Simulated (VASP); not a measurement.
# TaCu2N2: relaxation of the atoms with PBE+dDsC

Slab: TaCu2N2, a slab with vacuum.

```
CELL_PARAMETERS angstrom
3.13600 0.00000 0.00000
-1.56800 2.71586 0.00000
0.00000 0.00000 20.81267
ATOMIC_POSITIONS crystal
Cu 0.66667 0.33333 0.36036
Cu 0.33333 0.66667 0.63964
N 0.66667 0.33333 0.46006
N 0.33333 0.66667 0.53994
Ta 0.00000 0.00000 0.50000
```

The cell isn't the ideal one: the (0 0 1) slab of TaCuN2, cut from the database cell, not relaxed.

- Program: VASP 6.6.1
- Task: relaxation of the atoms
- Functional: PBE
- Dispersion: dDsC
- Potentials or basis: VASP PAW PBE potentials, release 64 (Cu, N, Ta_pv)
- Cutoff: 520 eV
- k mesh: 10 × 10 × 1
- Occupations: gaussian, width 0.05 eV
- Spin: no spin polarisation
- Dipole correction: yes
- Atoms held fixed (from 0): [0, 2]
- Further INCAR settings: ALGO = Normal; EDIFF = 1e-06; IBRION = 2; EDIFFG = -0.02; NSW = 60

```json
{
 "Energy gained by relaxing": "263.5 meV/atom",
 "Ionic steps": "16",
 "Band gap on the k mesh": "none (metal or under the smearing width)",
 "Hirshfeld charges": "Cu +0.12, +0.14; N -0.50; Ta +0.74 e",
 "Dispersion energy per atom": "-0.203 eV"
}
```

The path:
```csv
step,energy change (eV),largest force (eV/Å),pressure (GPa)
1,0.0000,6.0254,4.77
2,-0.8890,3.4730,1.75
3,-0.9114,3.7253,1.86
4,-1.0807,2.9291,0.89
5,-1.1482,2.3233,0.25
6,-1.1406,2.0103,-0.85
7,-1.1686,1.8021,-0.24
8,-1.2866,1.3085,-1.82
9,-1.3073,1.1466,-2.33
10,-1.3154,1.0104,-3.32
11,-1.3158,1.0149,-2.85
12,-1.3172,1.0387,-2.88
13,-1.3176,1.0300,-2.88
14,-1.3174,1.0261,-2.87
15,-1.3174,1.0257,-2.87
16,-1.3175,1.0221,-2.88
```

Final structure:
```yaml
crystal:
  lattice:
    - [3.13600, 0.00000, 0.00000]
    - [-1.56800, 2.71586, 0.00000]
    - [0.00000, 0.00000, 20.81267]
  atoms:
    - { symbol: Cu, position: [0.66667, 0.33333, 0.36036] }
    - { symbol: Cu, position: [0.33333, 0.66667, 0.65222] }
    - { symbol: N, position: [0.66667, 0.33333, 0.46006] }
    - { symbol: N, position: [0.33333, 0.66667, 0.56241] }
    - { symbol: Ta, position: [0.00000, 0.00000, 0.50997] }
```

Levels at points of the mesh, in eV from the Fermi level:
| k point | band 19 | band 20 | band 21 | band 22 | band 23 | band 24 |
| --- | --- | --- | --- | --- | --- | --- |
| (0.00, 0.00, 0.00) | -1.52 | -1.16 | -0.45 | -0.45 | -0.38 | 1.35 |
| (0.50, 0.00, 0.00) | -1.23 | -1.08 | -0.74 | 0.82 | 2.23 | 2.45 |

Run time: 21 min on 1 thread of Intel(R) Xeon(R) Platinum 8259CL CPU @ 2.50GHz (Skylake/Cascade Lake), with other jobs on the host, peak memory 0.35 GiB.

Caveat: the run has no spin polarisation. Spin-orbit coupling is left out, which matters for the levels of Ta.
